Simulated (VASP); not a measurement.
# TiO2 in VASP: further runs

TiO2 is run at these levels: PBE+D3(BJ); tasks: single point.

Program: VASP 6.6.1. These are calculated values, not measurements. Logs are shortened: lines on timing, memory, paths and dates and some standing lists are left out, and cuts for length are marked.

## Step 1: The cell of the first run

The cell holds a slab with vacuum, 24 atoms: a = 5.370 Å, b = 10.304 Å, c = 17.062 Å, α = 90.00°, β = 90.00°, γ = 105.10°.

## Step 2: Single point, PBE+D3(BJ)

Input file INCAR:

```
ALGO = Normal ; EDIFF = 1E-6
ENCUT = 520 ; GGA = PE
ISIF = 2 ; ISMEAR = -1
IVDW = 12 ; LASPH = T
LCHARG = F ; LREAL = Auto
LWAVE = F ; NBANDS = 114
NELM = 80 ; PREC = Accurate
SIGMA = 0.02
```

Input file KPOINTS:

```
k-points
0
Gamma
  2 1 1
```

Input file POSCAR:

```
TiO2
1.0
    5.3699100000      0.0000000000      0.0000000000
   -2.6849550000      9.9481770000      0.0000000000
    0.0000000000      0.0000000000     17.0615330000
Ti O
8 16
Direct
    0.0000000000      0.0000000000      0.0586114000
    0.6302510122      0.7975371755      0.1647595387
    0.2682107000      0.5364214000      0.1343759000
    0.3841054000      0.2682107000      0.0964936000
    0.5094929934      0.0841727140      0.2344041589
    0.1613852655      0.8569614174      0.3042590460
    0.8213957204      0.5873100611      0.2818895489
    0.9570490995      0.3352034882      0.2581138478
    0.9036684000      0.8073367000      0.0900991000
    0.5221154716      0.6027641400      0.2082314673
    0.7486477000      0.9972954000      0.1407704000
    0.3645423000      0.7290847000      0.1028881000
    0.1087328591      0.3104002287      0.1389066123
    0.2877737000      0.0755475000      0.1279813000
    0.4804370000      0.4608740000      0.0650059000
    0.5916678980      0.2715369108      0.1760341407
    0.4399806231      0.8810938336      0.2387547041
    0.0746592449      0.6933625110      0.3528609011
    0.2673192071      0.0459397211      0.3114351609
    0.8845812931      0.8015660748      0.2458711430
    0.7752257439      0.4329596868      0.3270802239
    0.7979120911      0.1490507163      0.2835324117
   -0.0161030200      0.5246140281      0.1994953018
    0.2478158387      0.3678141523      0.2955778611
```

Potentials or basis: VASP PAW PBE potentials, release 64 (Ti_sv, O).

On the command line:

```
$ cat potpaw_PBE.64/Ti_sv/POTCAR potpaw_PBE.64/O/POTCAR > POTCAR
$ mpirun -np 1 vasp_std > vasp.out
```

OUTCAR:

```text
EDIFF = 1E-6
   ENCUT = 520
   GGA = PE
   ISIF = 2
   ISMEAR = -1
   IVDW = 12
   LASPH = T
   LREAL = Auto
   NELM = 80
   PREC = Accurate
 IVDW          = 12

 ion  position               nearest neighbor table
   1  0.000  0.000  0.059-  14 1.94  11 1.94   9 1.99
   2  0.630  0.798  0.165-  12 1.77   9 1.93  20 1.94  17 1.96  11 2.03  10 2.08
   3  0.268  0.536  0.134-  10 1.85  23 1.87  15 1.94  12 1.99  13 2.26
   4  0.384  0.268  0.096-  16 1.75  13 1.80  14 1.99  15 1.99
   5  0.509  0.084  0.234-  22 1.73  19 1.82  17 2.03  16 2.11  14 2.16  11 2.37   6 2.85
   6  0.161  0.857  0.304-  20 1.76  18 1.83  17 1.83  19 1.88   5 2.85
   7  0.821  0.587  0.282-  21 1.73  23 1.86  18 1.93  10 2.08  20 2.23   8 2.90
   8  0.957  0.335  0.258-  24 1.64  22 1.93  21 1.97  23 2.16  13 2.23  16 2.36   7 2.90
   9  0.904  0.807  0.090-   2 1.93   1 1.99
  10  0.522  0.603  0.208-   3 1.85   2 2.08   7 2.08
  11  0.749  0.997  0.141-   1 1.94   2 2.03   5 2.37
  12  0.365  0.729  0.103-   2 1.77   3 1.99
  13  0.109  0.310  0.139-   4 1.80   8 2.23   3 2.26
  14  0.288  0.076  0.128-   1 1.94   4 1.99   5 2.16
  15  0.480  0.461  0.065-   3 1.94   4 1.99
  16  0.592  0.272  0.176-   4 1.75   5 2.11   8 2.36
  17  0.440  0.881  0.239-   6 1.83   2 1.96   5 2.03
  18  0.075  0.693  0.353-   6 1.83   7 1.93
  19  0.267  0.046  0.311-   5 1.82   6 1.88
  20  0.885  0.802  0.246-   6 1.76   2 1.94   7 2.23
  21  0.775  0.433  0.327-   7 1.73   8 1.97
  22  0.798  0.149  0.284-   5 1.73   8 1.93
  23  0.984  0.525  0.199-   7 1.86   3 1.87   8 2.16
  24  0.248  0.368  0.296-   8 1.64

  LATTYP: Found a base centered orthorhombic cell.
 ALAT       =     5.3699100000
 B/A-ratio  =     3.7051559523
 C/A-ratio  =     3.1772474771

  Lattice vectors:

 A1 = (   2.6849550000,  -9.9481770000,   0.0000000000)
 A2 = (   2.6849550000,   9.9481770000,   0.0000000000)
 A3 = (   0.0000000000,   0.0000000000,  17.0615330000)

Analysis of symmetry for initial positions (statically):
=====================================================================
 Subroutine PRICEL returns:
 Original cell was already a primitive cell.

 Routine SETGRP: Setting up the symmetry group for a
 base centered orthorhombic supercell.

 Subroutine GETGRP returns: Found  1 space group operations
 (whereof  1 operations were pure point group operations)
 out of a pool of  8 trial point group operations.

The static configuration has the point symmetry C_1 .

Analysis of symmetry for dynamics (positions and initial velocities):
=====================================================================
 Subroutine PRICEL returns:
 Original cell was already a primitive cell.

 Routine SETGRP: Setting up the symmetry group for a
 base centered orthorhombic supercell.

 Subroutine GETGRP returns: Found  1 space group operations
 (whereof  1 operations were pure point group operations)
 out of a pool of  8 trial point group operations.

The dynamic configuration has the point symmetry C_1 .

 Subroutine INISYM returns: Found  1 space group operations
 (whereof  1 operations are pure point group operations),
 and found     1 'primitive' translations

----------------------------------------------------------------------------------------

                                     Primitive cell

  volume of cell :     911.4410

  direct lattice vectors                    reciprocal lattice vectors
     5.369910000  0.000000000  0.000000000     0.186222860  0.050260465  0.000000000
    -2.684955000  9.948177000  0.000000000     0.000000000  0.100520930  0.000000000
     0.000000000  0.000000000 17.061533000     0.000000000  0.000000000  0.058611380

  length of vectors
     5.369910000 10.304135528 17.061533000     0.192886153  0.100520930  0.058611380

  position of ions in fractional coordinates (direct lattice)
     0.000000000  0.000000000  0.058611400
     0.630251012  0.797537175  0.164759539
     0.268210700  0.536421400  0.134375900
     0.384105400  0.268210700  0.096493600
     0.509492993  0.084172714  0.234404159
     0.161385266  0.856961417  0.304259046
[... 16 lines left out ...]
     0.983896980  0.524614028  0.199495302
[... 59 lines left out ...]
|     Your reciprocal lattice and k-lattice belong to different lattice       |
|     classes:                                                                |
|                                                                             |
|        The reciprocal lattice is base centered orthorhombic,                |
|        whereas your k-lattice is simple monoclinic.                         |
|                                                                             |
|     Results are often still useful ...                                      |
|                                                                             |
 -----------------------------------------------------------------------------

 WARNING: IBZKPT: internal override: KBLOWUP is changed to .FALSE.
      ... skipping the blow-up phase ...

 Subroutine IBZKPT returns following result:
 ===========================================

 Found      2 irreducible k-points:

 Following reciprocal coordinates:
            Coordinates               Weight
  0.000000  0.000000  0.000000      1.000000
  0.500000 -0.000000  0.000000      1.000000
   k-points           NKPTS =      2   k-points in BZ     NKDIM =      2   number of bands    NBANDS=    114
   number of dos      NEDOS =    301   number of ions     NIONS =     24
   total plane-waves  NPLWV = 409600
   dimension x,y,z NGX =    40 NGY =   80 NGZ =  128
   dimension x,y,z NGXF=    80 NGYF=  160 NGZF=  256
   ions per type =               8  16
   NGX,Y,Z   is equivalent  to a cutoff of  12.38, 12.91, 12.47 a.u.
   NGXF,Y,Z  is equivalent  to a cutoff of  24.77, 25.81, 24.94 a.u.
 SYSTEM =  unknown system
   PREC   = accura    normal or accurate (medium, high low for compatibility)
   ISTART =      0    job   : 0-new  1-cont  2-samecut
   ICHARG =      2    charge: 1-file 2-atom 10-const
   ISPIN  =      1    spin polarized calculation?
   LNONCOLLINEAR =      F non collinear calculations
   LSORBIT =      F    spin-orbit coupling
   LASPH  =      T    aspherical Exc in radial PAW
   ENCUT  =  520.0 eV  38.22 Ry    6.18 a.u.   9.98 19.16 31.72*2*pi/ulx,y,z
   NELM   =     80;   NELMIN=  2; NELMDL= -5     # of ELM steps
   EDIFF  = 0.1E-05   stopping-criterion for ELM
   LREAL  =      T    real-space projection
   EDIFFG = 0.1E-04   stopping-criterion for IOM
   NSW    =      0    number of steps for IOM
   IBRION =     -1    ionic relax: 0-MD 1-quasi-New 2-CG
   NFREE  =      0    steps in history (QN), initial steepest desc. (CG)
   ISIF   =      2    stress and relaxation
   ISYM   =      2    0-nonsym 1-usesym 2-fastsym
   POTIM  = 0.5000    time-step for ionic-motion
   TEBEG  =    0.0;   TEEND  =   0.0 temperature during run
   PSTRESS=    0.0 pullay stress
   NELECT =     192.0000    total number of electrons
   NUPDOWN=      -1.0000    fix difference up-down
   EMIN   =  10.00;   EMAX   =-10.00  energy-range for DOS
   EFERMI =   0.00;   METHOD = LEGACY
   ISMEAR =    -1;   SIGMA  =   0.02  broadening in eV -4-tet -1-fermi 0-gaus
   EFERMI_NEDOS =   21; number of points for ismear=-14 and -15
   IALGO  =     38    algorithm
   IMIX   =      4    mixing-type and parameters
     AMIX     =   0.40;   BMIX     =  1.00
     AMIX_MAG =   1.60;   BMIX_MAG =  1.00
  volume/ion in A,a.u.               =      37.98       256.28
  Fermi-wavevector in a.u.,A,eV,Ry     =   0.974090  1.840763 12.909904  0.948851
  Thomas-Fermi vector in A             =   2.104522
   LORBIT       =      0    0 simple, 1 ext, 2 COOP (PROOUT), +10 PAW based schemes
   GGA     = PE    functional components
   LHFCALC =     F    Hartree Fock is set to
   AEXX    =    0.0000 exact exchange contribution
   IVDW    =    12    specifies the selected vdW correction
   LEPSILON=     F    determine dielectric tensor
   LRPA    =     F    only Hartree local field effects (RPA)
 non-spin polarized calculation
  energy-cutoff  :      520.00
  volume of cell :      911.44
 maximum number of plane-waves:     24578
 NGX is ok and might be reduce to    40
   NGX = 19   NGY = 39   NGZ = 63

 number of electron     191.9999991 magnetization

 Free energy of the ion-electron system (eV)
  ---------------------------------------------------
  ext. energy  EPLUGINS =         0.00000000
  ---------------------------------------------------
  free energy    TOTEN  =      -202.09698898 eV

  energy without entropy =     -202.09552231  energy(sigma->0) =     -202.09625565

 E-fermi :  -2.5822     XC(G=0):  -4.1138

 val. band max:       -2.6966879344   @ k =   0.0000   0.0000   0.0000
 cond. band min:      -2.4786586377   @ k =   0.0000   0.0000   0.0000
 fundamental gap:      0.2180292967
 Fermi energy:        -2.5821619494

 k-point     1 :       0.0000    0.0000    0.0000
  band No.  band energies     occupation
      1     -60.9780      2.00000
      2     -59.5720      2.00000
      3     -59.4169      2.00000
      4     -59.1816      2.00000
      5     -58.9998      2.00000
      6     -58.9578      2.00000
[... 100 lines left out ...]
    107       0.2371      0.00000
    108       0.4619      0.00000

 k-point     2 :       0.5000   -0.0000    0.0000
  band No.  band energies     occupation
      1     -60.9780      2.00000
      2     -59.5720      2.00000
      3     -59.4169      2.00000
      4     -59.1816      2.00000
      5     -58.9998      2.00000
      6     -58.9578      2.00000
[... 100 lines left out ...]
    107       0.3461      0.00000
    108       0.4013      0.00000
 [bands above 108 left out]

------------------------ aborting loop because EDIFF is reached ----------------------------------------

 Edisp (eV)   -3.10446

 E8    (eV) :    -1.2780

  FORCE on cell =-STRESS in cart. coord.  units (eV):
  Direction    XX          YY          ZZ          XY          YZ          ZX
  --------------------------------------------------------------------------------------
  -------------------------------------------------------------------------------------
  Total       1.25817   -13.87597    -9.38638     2.01745     3.74755     2.90198
  in kB       2.21168   -24.39189   -16.49985     3.54638     6.58763     5.10124
  external pressure =      -12.89 kB  Pullay stress =        0.00 kB

 VOLUME and BASIS-vectors are now :
 -----------------------------------------------------------------------------
  energy-cutoff  :      520.00
  volume of cell :      911.44
      direct lattice vectors                 reciprocal lattice vectors
     5.369910000  0.000000000  0.000000000     0.186222860  0.050260465  0.000000000
    -2.684955000  9.948177000  0.000000000     0.000000000  0.100520930  0.000000000
     0.000000000  0.000000000 17.061533000     0.000000000  0.000000000  0.058611380

 POSITION                                       TOTAL-FORCE (eV/Angst)
 -----------------------------------------------------------------------------------
      0.00000      0.00000      1.00000        -1.258330     -4.668504      8.073450
      1.24304      7.93404      2.81105         0.072013      0.021821      0.049466
     -0.00000      5.33642      2.29266         2.752218      1.104995     -0.422860
      1.34248      2.66821      1.64633        -0.042351      3.826042      2.484620
      2.50993      0.83737      3.99929        -0.031311     -0.009548     -0.131271
     -1.43428      8.52520      5.19113         0.025743      0.090903      0.089471
[... 16 lines left out ...]
      3.87487      5.21895      3.40370         0.000706     -0.017367     -0.051695
      0.34318      3.65908      5.04301         0.307355      0.048870      0.107232
 -----------------------------------------------------------------------------------
    total drift:                                0.016438      0.013248     -0.011493

  FREE ENERGIE OF THE ION-ELECTRON SYSTEM (eV)
  ---------------------------------------------------
  free  energy   TOTEN  =      -205.2014441979 eV

  energy  without entropy=     -205.1999775275  energy(sigma->0) =     -205.20071086
```

It took 14 min on 1 thread of Intel Xeon Platinum 8259CL at 2.50GHz (Skylake/Cascade Lake), shared host; peak memory 0.81 GiB.

What came out:

```
Free energy                : -205.2014 eV
Largest force              : 9.411 eV/Å
Band gap on the k mesh     : 0.22 eV
Dispersion energy per atom : -0.129 eV
```

Forces in eV/Å, atoms in the order of the input:
```
Ti  -1.258 -4.669  8.073
Ti   0.072  0.022  0.049
Ti   2.752  1.105 -0.423
Ti  -0.042  3.826  2.485
Ti  -0.031 -0.010 -0.131
Ti   0.026  0.091  0.089
Ti  -0.072  0.114 -0.053
Ti  -0.316 -0.055 -0.142
O    0.625  3.678 -2.608
O    0.007 -0.018  0.032
O    1.565  1.280 -3.325
O   -0.822 -2.049 -0.829
O   -0.089  0.003  0.039
O   -2.190 -1.814 -3.811
O   -0.617 -1.374  0.102
O    0.063  0.024  0.086
O    0.021  0.005 -0.031
O    0.037 -0.048  0.079
O   -0.065  0.019  0.090
O   -0.067 -0.031 -0.020
O   -0.006 -0.147  0.095
O    0.100  0.017  0.097
O    0.001 -0.017 -0.052
O    0.307  0.049  0.107
```

Caveat: the k points lie up to 0.63 Å⁻¹ apart.

## Step 3: Single point, PBE+D3(BJ)

Input file INCAR:

```
SYSTEM = TiO2
  PREC = Accurate
  ENCUT = 520
  EDIFF = 1E-6
  ISMEAR = -1
  SIGMA = 0.02
  LREAL = Auto
  LASPH = .True.
  NELM = 60
  ALGO = Normal
  ISIF = 2
  LWAVE = .False.
  LCHARG = .False.
  GGA = PE
  IVDW = 12
  NBANDS = 114
```

Input file KPOINTS:

```
Automatic mesh
0
Gamma
  2 1 1
  0 0 0
```

Input file POSCAR:

```
TiO2
1.0
    5.3699100000      0.0000000000      0.0000000000
   -2.6849550000      9.9481770000      0.0000000000
    0.0000000000      0.0000000000     17.0615330000
Ti O
8 16
Direct
    0.0000000000      0.0000000000      0.0586113803
    0.6145364264      0.8032929048      0.1706939230
    0.2682099444      0.5364198888      0.1343783117
    0.3841091622      0.2682099444      0.0964919155
    0.4773411842      0.1052454133      0.2538517494
    0.1536236137      0.8605898347      0.3251524936
    0.8344426492      0.5718836728      0.2852322825
    1.0009803641      0.3405548574      0.2659315549
    0.9036753031      0.8073338462      0.0900974139
    0.5587109181      0.6189777283      0.2112002479
    0.7486533395      0.9972982990      0.1407728133
    0.3645441773      0.7290883546      0.1028864171
    0.1091408501      0.3233858827      0.1507543314
    0.2877799554      0.0755515307      0.1279838101
    0.4804433951      0.4608784102      0.0650058819
    0.5945977007      0.2677274439      0.1753593889
    0.3742248758      0.8986571107      0.2378391203
    0.0946913741      0.6846983121      0.3441953311
    0.3133657459      0.0599808387      0.3465163418
    0.8435187428      0.8427775260      0.2843648340
    0.7592960125      0.4110501854      0.3133657450
    0.8112698940      0.1573755674      0.2787029747
    0.0067224654      0.5470851594      0.1929779698
    0.2799632796      0.4249522299      0.3174157914
```

Potentials or basis: VASP PAW PBE potentials, release 64 (Ti_sv, O).

On the command line:

```
$ cat potpaw_PBE.64/Ti_sv/POTCAR potpaw_PBE.64/O/POTCAR > POTCAR
$ mpirun -np 1 vasp_std > vasp.out
```

It took 14 min on 1 thread of Intel Xeon Platinum 8259CL at 2.50GHz (Skylake/Cascade Lake), shared host; peak memory 0.82 GiB.

It converged, with:

| Quantity | Value |
| --- | --- |
| Free energy | -202.4897 eV |
| Largest force | 9.766 eV/Å |
| Band gap on the k mesh | 0.31 eV |
| Dispersion energy per atom | -0.126 eV |

Forces in eV/Å, atoms in the order of the input:
```
Ti  -1.536 -5.103  8.183
Ti   0.389  0.403  0.191
Ti   4.385  1.616 -0.620
Ti  -0.112  3.753  4.152
Ti   1.151 -1.625 -0.041
Ti  -1.416  1.885 -2.071
Ti  -1.808  3.921 -1.879
Ti   2.437  0.028 -0.359
O   -0.086  3.520 -1.341
O   -0.338 -0.276 -0.425
O    1.858  1.095 -3.356
O    0.058 -1.280  0.119
O    1.503  0.019 -0.596
O   -2.421 -1.041 -3.496
O   -0.609 -2.019 -0.062
O   -0.981  0.762 -0.559
O    0.422  0.399  0.167
O    0.398 -1.573  0.815
O    0.053 -0.278 -0.998
O    0.658 -0.068 -0.452
O   -0.593 -1.498  1.545
O   -0.005 -0.324  0.559
O   -1.626 -0.557  1.992
O   -1.784 -1.760 -1.468
```

Levels at points of the mesh, in eV from the valence-band top:
```
           k point  band 94  band 95  band 96  band 97  band 98  band 99
(0.00, 0.00, 0.00)    -0.50    -0.23     0.00     0.31     1.09     1.27
(0.50, 0.00, 0.00)    -0.55    -0.33    -0.21     0.54     1.01     1.27
```

Caveat: the k points lie up to 0.63 Å⁻¹ apart.

(Part 1 of 2 ends here.)
